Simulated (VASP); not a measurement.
# Lattice of ScSi2 across functionals and dispersion corrections

Aim: relax ScSi2 at several levels and hold each cell against experiment. The levels: PBE, LDA, r2SCAN and PBE + D3(BJ). The start is a cell from a database of measured crystal structures.

Program: VASP 6.6.1. Level of theory: PBE; plane waves and PAW (Sc_sv, Si), in the first sound run; inputs show where later runs differ. Results are calculated unless marked as measured.

## 1. Starting point

Before any relaxation, the start is as follows. It takes space group P6/mmm (No. 191, hexagonal). Conventional cell: a = 3.662 Å, b = 3.662 Å, c = 3.879 Å, α = 90.00°, β = 90.00°, γ = 120.00°. Nearest to Sc lie 12 Si at 2.87 Å. Nearest to Si lie 3 Si at 2.11 Å and 6 Sc at 2.87 Å. Farther neighbours are not listed.

Coordinates:

```xyz
3
Lattice="3.6620 0.0000 0.0000 -1.8310 3.1714 0.0000 0.0000 0.0000 3.8790" Properties=species:S:1:pos:R:3 pbc="T T T"
Sc    0.0000    0.0000    0.0000
Si    0.0000    2.1143    1.9395
Si    1.8310    1.0571    1.9395
```

## 2. Relaxation with PBE

The start need not lie at this functional's minimum. ISIF = 3 frees volume, shape and positions, and EDIFFG sets the threshold on forces and stress at which the search stops. PBE, the usual starting point, adds the gradient of the density.

Contents of INCAR:

```
SYSTEM = ScSi2
PREC = Accurate
ENCUT = 520
EDIFF = 1E-06
NELM = 100
ISMEAR = -1
SIGMA = 0.05
LREAL = .FALSE.
ALGO = Normal
GGA = PE
NBANDS = 15
LASPH = .TRUE.
LORBIT = 11
LWAVE = .FALSE.
LCHARG = .FALSE.
KPAR = 2
IBRION = 2
NSW = 60
ISIF = 3
EDIFFG = -0.01
```

Contents of POSCAR:

```
ScSi2
1.0
    3.6620000000      0.0000000000      0.0000000000
   -1.8310000000      3.1713850287      0.0000000000
    0.0000000000      0.0000000000      3.8790000000
Sc Si
1 2
Direct
    0.0000000000      0.0000000000      0.0000000000
    0.3333333333      0.6666666667      0.5000000000
    0.6666666667      0.3333333333      0.5000000000
```

Contents of KPOINTS:

```
Automatic mesh
0
Gamma
6 6 5
0 0 0
```

The projector-augmented-wave data sets are Sc_sv and Si (PBE family, release 64).

Command:

```bash
> mpirun -np 2 vasp_std
```

What it wrote:

```text
[banner, memory and clock lines left out]
running    2 mpi-ranks, on    1 nodes
 distrk:  each k-point on    1 cores,    2 groups
 distr:  one band on    1 cores,    1 groups

 POSCAR found type information on POSCAR ScSi
 POSCAR found :  2 types and       3 ions
 LDA part: xc-table for (Slater+PW92), standard interpolation
 POSCAR, INCAR and KPOINTS ok, starting setup
 FFT: planning ... GRIDC
 FFT: planning ... GRID_SOFT
 FFT: planning ... GRID
 WAVECAR not read
 entering main loop
       N       E                     dE             d eps       ncg     rms          rms(c)
DAV:   1     0.125356500902E+03    0.12536E+03   -0.84949E+03   630   0.122E+03
DAV:   2    -0.125885644978E+02   -0.13795E+03   -0.13477E+03   638   0.351E+02
DAV:   3    -0.194754255637E+02   -0.68869E+01   -0.67213E+01   998   0.714E+01
DAV:   4    -0.196258675226E+02   -0.15044E+00   -0.15031E+00   805   0.108E+01
DAV:   5    -0.196302479661E+02   -0.43804E-02   -0.43800E-02   915   0.185E+00    0.112E+01
DAV:   6    -0.174208087090E+02    0.22094E+01   -0.88279E+00  1055   0.287E+01    0.482E+00
DAV:   7    -0.174084140366E+02    0.12395E-01   -0.33509E-01   762   0.412E+00    0.282E+00
DAV:   8    -0.173958972875E+02    0.12517E-01   -0.49463E-02   947   0.275E+00    0.472E-01
DAV:   9    -0.173942270154E+02    0.16703E-02   -0.19041E-02  1000   0.158E+00    0.184E-01
DAV:  10    -0.173942762746E+02   -0.49259E-04   -0.55114E-03   995   0.744E-01    0.125E-01
DAV:  11    -0.173939967131E+02    0.27956E-03   -0.15211E-03   985   0.423E-01    0.137E-02
DAV:  12    -0.173939990624E+02   -0.23493E-05   -0.27179E-05   714   0.391E-02    0.152E-02
DAV:  13    -0.173939987036E+02    0.35878E-06   -0.14158E-06   581   0.169E-02
   1 F= -.17393999E+02 E0= -.17386594E+02  d E =-.173940E+02
 curvature:   0.00 expect dE= 0.000E+00 dE for cont linesearch  0.000E+00
 trial: gam= 0.00000 g(F)=  0.544E-47 g(S)=  0.339E+01 ort = 0.000E+00 (trialstep = 0.100E+01)
 search vector abs. value=  0.339E+01
 bond charge predicted
       N       E                     dE             d eps       ncg     rms          rms(c)
DAV:   1    -0.412162266407E+02   -0.23822E+02   -0.48976E+02   904   0.291E+02    0.570E+01
DAV:   2    -0.404300196366E+02    0.78621E+00   -0.93131E+02  1208   0.348E+02    0.232E+01
DAV:   3    -0.265273582593E+02    0.13903E+02   -0.30855E+01   976   0.662E+01    0.150E+01
DAV:   4    -0.176142517279E+02    0.89131E+01   -0.30897E+01  1077   0.452E+01    0.705E+00
DAV:   5    -0.179032357670E+02   -0.28898E+00   -0.26349E+00   916   0.153E+01    0.480E+00
DAV:   6    -0.178176776128E+02    0.85558E-01   -0.13595E-01   960   0.309E+00    0.238E+00
DAV:   7    -0.177805618861E+02    0.37116E-01   -0.12134E+00  1048   0.871E+00    0.133E+00
DAV:   8    -0.177670873545E+02    0.13475E-01   -0.25121E-02   953   0.138E+00    0.106E+00
DAV:   9    -0.177516667123E+02    0.15421E-01   -0.20780E-02  1073   0.121E+00    0.685E-01
DAV:  10    -0.177415225180E+02    0.10144E-01   -0.10526E-01  1055   0.286E+00    0.189E-01
DAV:  11    -0.177408091988E+02    0.71332E-03   -0.29650E-03  1030   0.472E-01    0.107E-01
DAV:  12    -0.177406173342E+02    0.19186E-03   -0.96276E-04  1081   0.251E-01    0.325E-02
DAV:  13    -0.177406205616E+02   -0.32274E-05   -0.18328E-04  1080   0.115E-01    0.167E-02
DAV:  14    -0.177406122458E+02    0.83158E-05   -0.53817E-05  1099   0.584E-02    0.688E-03
DAV:  15    -0.177406126715E+02   -0.42569E-06   -0.99761E-07   500   0.551E-03
   2 F= -.17740613E+02 E0= -.17728128E+02  d E =-.346614E+00
[... from here on, the cycles between the ionic steps are left out ...]
   3 F= -.18136622E+02 E0= -.18127504E+02  d E =-.742623E+00
   4 F= -.18136863E+02 E0= -.18127836E+02  d E =-.742864E+00
   5 F= -.18175178E+02 E0= -.18165018E+02  d E =-.383147E-01
   6 F= -.18194296E+02 E0= -.18183311E+02  d E =-.574330E-01
   7 F= -.18153544E+02 E0= -.18148490E+02  d E =-.166810E-01
   8 F= -.18197006E+02 E0= -.18186839E+02  d E =-.601433E-01
   9 F= -.18197813E+02 E0= -.18189520E+02  d E =-.609494E-01
  10 F= -.18198089E+02 E0= -.18189097E+02  d E =-.612261E-01
  11 F= -.18201758E+02 E0= -.18194561E+02  d E =-.366923E-02
  12 F= -.18203027E+02 E0= -.18195262E+02  d E =-.493804E-02
  13 F= -.18203026E+02 E0= -.18195285E+02  d E =-.493696E-02
 curvature:  -0.50 expect dE=-0.971E-05 dE for cont linesearch -0.916E-06
 ZBRENT: accuracy reached
 trial: gam=-0.00582 g(F)=  0.737E-47 g(S)=  0.193E-04 ort =-0.172E-03 (trialstep = 0.113E+01)
 search vector abs. value=  0.219E-04
 bond charge predicted
       N       E                     dE             d eps       ncg     rms          rms(c)
DAV:   1    -0.182030955105E+02   -0.69010E-04   -0.27776E-03   807   0.911E-01    0.547E-02
DAV:   2    -0.182030534878E+02    0.42023E-04   -0.18754E-04   968   0.182E-01    0.203E-02
DAV:   3    -0.182030433976E+02    0.10090E-04   -0.13480E-05   875   0.312E-02    0.105E-02
DAV:   4    -0.182030404413E+02    0.29563E-05   -0.70105E-06   977   0.322E-02    0.389E-03
DAV:   5    -0.182030398566E+02    0.58475E-06   -0.22404E-07   378   0.421E-03
  14 F= -.18203040E+02 E0= -.18195225E+02  d E =-.136974E-04
 trial-energy change:   -0.000014  1 .order   -0.000014   -0.000023   -0.000005
 step:   1.4667(harm=  1.4667)  dis= 0.00000  next Energy=   -18.203041 (dE=-0.149E-04)
 reached required accuracy - stopping structural energy minimisation
```

The job ended after 2 min (2 MPI ranks of Intel Xeon Platinum 8375C at 2.90GHz (Ice Lake), shared host; peak memory 0.3 GiB).

Lines that name or quote the potential files are left out of all logs, and their timing lines are given in words.

Parts of OUTCAR (step 2):

```text
ion  position               nearest neighbor table
   1  0.000  0.000  0.000-   2 2.87   3 2.87   2 2.87   3 2.87   3 2.87   3 2.87   2 2.87   2 2.87
                             3 2.87   3 2.87   2 2.87   2 2.87
   2  0.333  0.667  0.500-   3 2.11   3 2.11   3 2.11   1 2.87   1 2.87   1 2.87   1 2.87   1 2.87
                             1 2.87
   3  0.667  0.333  0.500-   2 2.11   2 2.11   2 2.11   1 2.87   1 2.87   1 2.87   1 2.87   1 2.87
                             1 2.87

  LATTYP: Found a hexagonal cell.
 ALAT       =     3.6620000000
 C/A-ratio  =     1.0592572365

 Subroutine GETGRP returns: Found 24 space group operations
 (whereof 24 operations were pure point group operations)

The static configuration has the point symmetry D_6h.

 Found     21 irreducible k-points:

   k-points           NKPTS =     21   k-points in BZ     NKDIM =     21   number of bands    NBANDS=     15

   dimension x,y,z NGX =    28 NGY =   28 NGZ =   30
   dimension x,y,z NGXF=    56 NGYF=   56 NGZF=   60

   ENCUT  =  520.0 eV  38.22 Ry    6.18 a.u.   6.81  6.81  7.21*2*pi/ulx,y,z

   NELECT =      19.0000    total number of electrons

 k-points in reciprocal lattice and weights: Automatic mesh
   0.00000000  0.00000000  0.00000000       0.006
   0.16666667 -0.00000000  0.00000000       0.033
   0.33333333 -0.00000000  0.00000000       0.033
   0.50000000 -0.00000000  0.00000000       0.017
   0.16666667  0.16666667  0.00000000       0.033
   0.33333333  0.16666667  0.00000000       0.067
   0.33333333  0.33333333  0.00000000       0.011
   0.00000000  0.00000000  0.20000000       0.011
   0.16666667 -0.00000000  0.20000000       0.067
[...]
0.33333333  0.16666667  0.40000000       0.133
   0.33333333  0.33333333  0.40000000       0.022

 average (electrostatic) potential at core
       1 -43.3309       2 -81.9575       3 -81.9575

 E-fermi :   7.9966

 k-point     1 :       0.0000    0.0000    0.0000
  band No.  band energies     occupation
    ...
      6       4.2311      2.00000
      7       4.2311      2.00000
      8       6.3903      2.00000
      9       6.6302      2.00000
     10       6.7856      2.00000
     11       8.5219      0.00005
     12       8.5219      0.00005
     13       9.6687      0.00000
     14       9.6687      0.00000
     15      10.9813      0.00000

 k-point     2 :       0.1667   -0.0000    0.0000
  band No.  band energies     occupation
    ...
      6       2.5252      2.00000
      7       4.0375      2.00000
      8       6.3517      2.00000
      9       6.3901      2.00000
     10       7.9440      1.48280
     11       8.8145      0.00000
     12       9.0749      0.00000
     13       9.5338      0.00000
     14       9.9201      0.00000
     15      11.0905      0.00000

 k-point     3 :       0.3333   -0.0000    0.0000
  band No.  band energies     occupation
    ...
      5      -3.4233      2.00000
      6       0.2950      2.00000
      7       3.7156      2.00000
      8       5.5034      2.00000
      9       6.3365      2.00000
     10       8.9212      0.00000
     11       9.2893      0.00000
     12       9.3284      0.00000
     13       9.9762      0.00000
     14      10.7870      0.00000
    ...

  Total       -0.0034982     -0.0034982      0.0074648      0.0000000      0.0000000     -0.0000000
  in kB       -0.1108145     -0.1108145      0.2364704      0.0000000      0.0000000     -0.0000000
  external PRESSURE =       0.0049471 kB  Pullay stress =       0.0000000 kB

  energy-cutoff  :      520.00
  volume of cell :       50.58
      direct lattice vectors                 reciprocal lattice vectors
     4.031924602 -0.000000000 -0.000000000     0.248020511  0.143194709 -0.000000000
    -2.015962301  3.491749132 -0.000000000    -0.000000000  0.286389418 -0.000000000
     0.000000000  0.000000000  3.592511765     0.000000000  0.000000000  0.278356778

 POSITION                                       TOTAL-FORCE (eV/Angst)
 -----------------------------------------------------------------------------------
     -0.00000      0.00000     -0.00000         0.000000      0.000000      0.000000
     -0.00000      2.32783      1.79626        -0.000000     -0.000000      0.000000
      2.01596      1.16392      1.79626         0.000000      0.000000     -0.000000
 -----------------------------------------------------------------------------------
    total drift:                               -0.000000      0.000000      0.000000

  FREE ENERGIE OF THE ION-ELECTRON SYSTEM (eV)
  ---------------------------------------------------
  free  energy   TOTEN  =       -18.2030398566 eV

  energy  without entropy=      -18.1874102457  energy(sigma->0) =      -18.19522505

 reached required accuracy - stopping structural energy minimisation

 total charge
# of ion       s       p       d       tot
------------------------------------------
    1        2.155   6.106   1.179   9.441
    2        0.756   0.916   0.000   1.672
    3        0.756   0.916   0.000   1.672
--------------------------------------------------
tot          3.667   7.938   1.179  12.784

[... 3 further parts left out ...]
```

This run has no spin polarisation. Its electron count is odd, so without a moment it is a metal by construction. The k-mesh is coarse for a metal. After so large a change of volume the plane waves of the start cell no longer fit, so the final stress carries a basis-set error. The run keeps the 24 symmetry operations of its start, so it cannot find a distortion of lower symmetry.

The steps of the relaxation:

```csv
step,energy less that of the first step (eV),largest force (eV/Å),pressure (GPa),volume (Å³)
1,0.0000,0.0000,24.75,45.05
2,-0.3466,0.0000,-11.62,61.49
3,-0.7426,0.0000,-2.14,53.17
4,-0.7429,0.0000,-1.79,53.00
5,-0.7812,0.0000,-0.95,51.88
6,-0.8003,0.0000,0.36,50.64
7,-0.7595,0.0000,4.43,48.10
8,-0.8030,0.0000,0.92,50.26
9,-0.8038,0.0000,1.70,49.73
10,-0.8041,0.0000,1.40,49.93
11,-0.8078,0.0000,-0.54,50.84
12,-0.8090,0.0000,0.06,50.53
13,-0.8090,0.0000,0.04,50.55
14,-0.8090,0.0000,0.00,50.58
```

```csv
"conventional cell, symmetrised",before,after,change
a (Å),3.662,4.032,+10.1 %
b (Å),3.662,4.032,+10.1 %
c (Å),3.879,3.593,-7.4 %
volume (Å³/atom),15.02,16.86,+12.3 %
```

Final coordinates:

```cif
data_structure
_symmetry_space_group_name_H-M 'P 1'
_symmetry_Int_Tables_number 1
_cell_length_a 4.0319
_cell_length_b 4.0319
_cell_length_c 3.5925
_cell_angle_alpha 90.000
_cell_angle_beta 90.000
_cell_angle_gamma 120.000
_cell_volume 50.58
loop_
_atom_site_label
_atom_site_type_symbol
_atom_site_fract_x
_atom_site_fract_y
_atom_site_fract_z
_atom_site_occupancy
Sc1 Sc 0.00000 0.00000 0.00000 1
Si2 Si 0.33333 0.66667 0.50000 1
Si3 Si 0.66667 0.33333 0.50000 1
```

This step gave:

| Property | Result |
| --- | --- |
| electrons | 19 |
| bands | 15 |
| irreducible k-points | 21 |
| symmetry operations | 24 |
| free energy (TOTEN) | -18.20 eV |
| energy at zero smearing | -18.20 eV |
| Fermi energy | 7.997 eV |
| pressure | 4.95e-4 GPa |
| metallic | yes |
| SCF cycles over all ionic steps | 106 |

It ends with forces that vanish by symmetry and a pressure of 0.00 GPa. The volume lies +12.3 % from that of the database's start. That is far more than a functional's usual error. The conventional cell has a = 4.032 and c = 3.593 Å.

(Part 1 of 2 ends here.)

[Lines on the potential files, build, host, timing and source positions are cut from VASP's logs without a mark.]

[Logs are printed without paths, hosts, clocks, repeated set-up lines and the standing remarks that a program may print on its own settings, such as how far it seeks lower states.]

[Hosts, paths, dates, database ids (printed as entryN), source tags and the programs' standing remarks are cut or masked in the printed files.]

[A measured line is paired with the nearest computed mode of its activity, which favours agreement.]

[In band tables of VASP the shares of atoms and orbitals are scaled to a sum of 1 inside the atoms' spheres.]
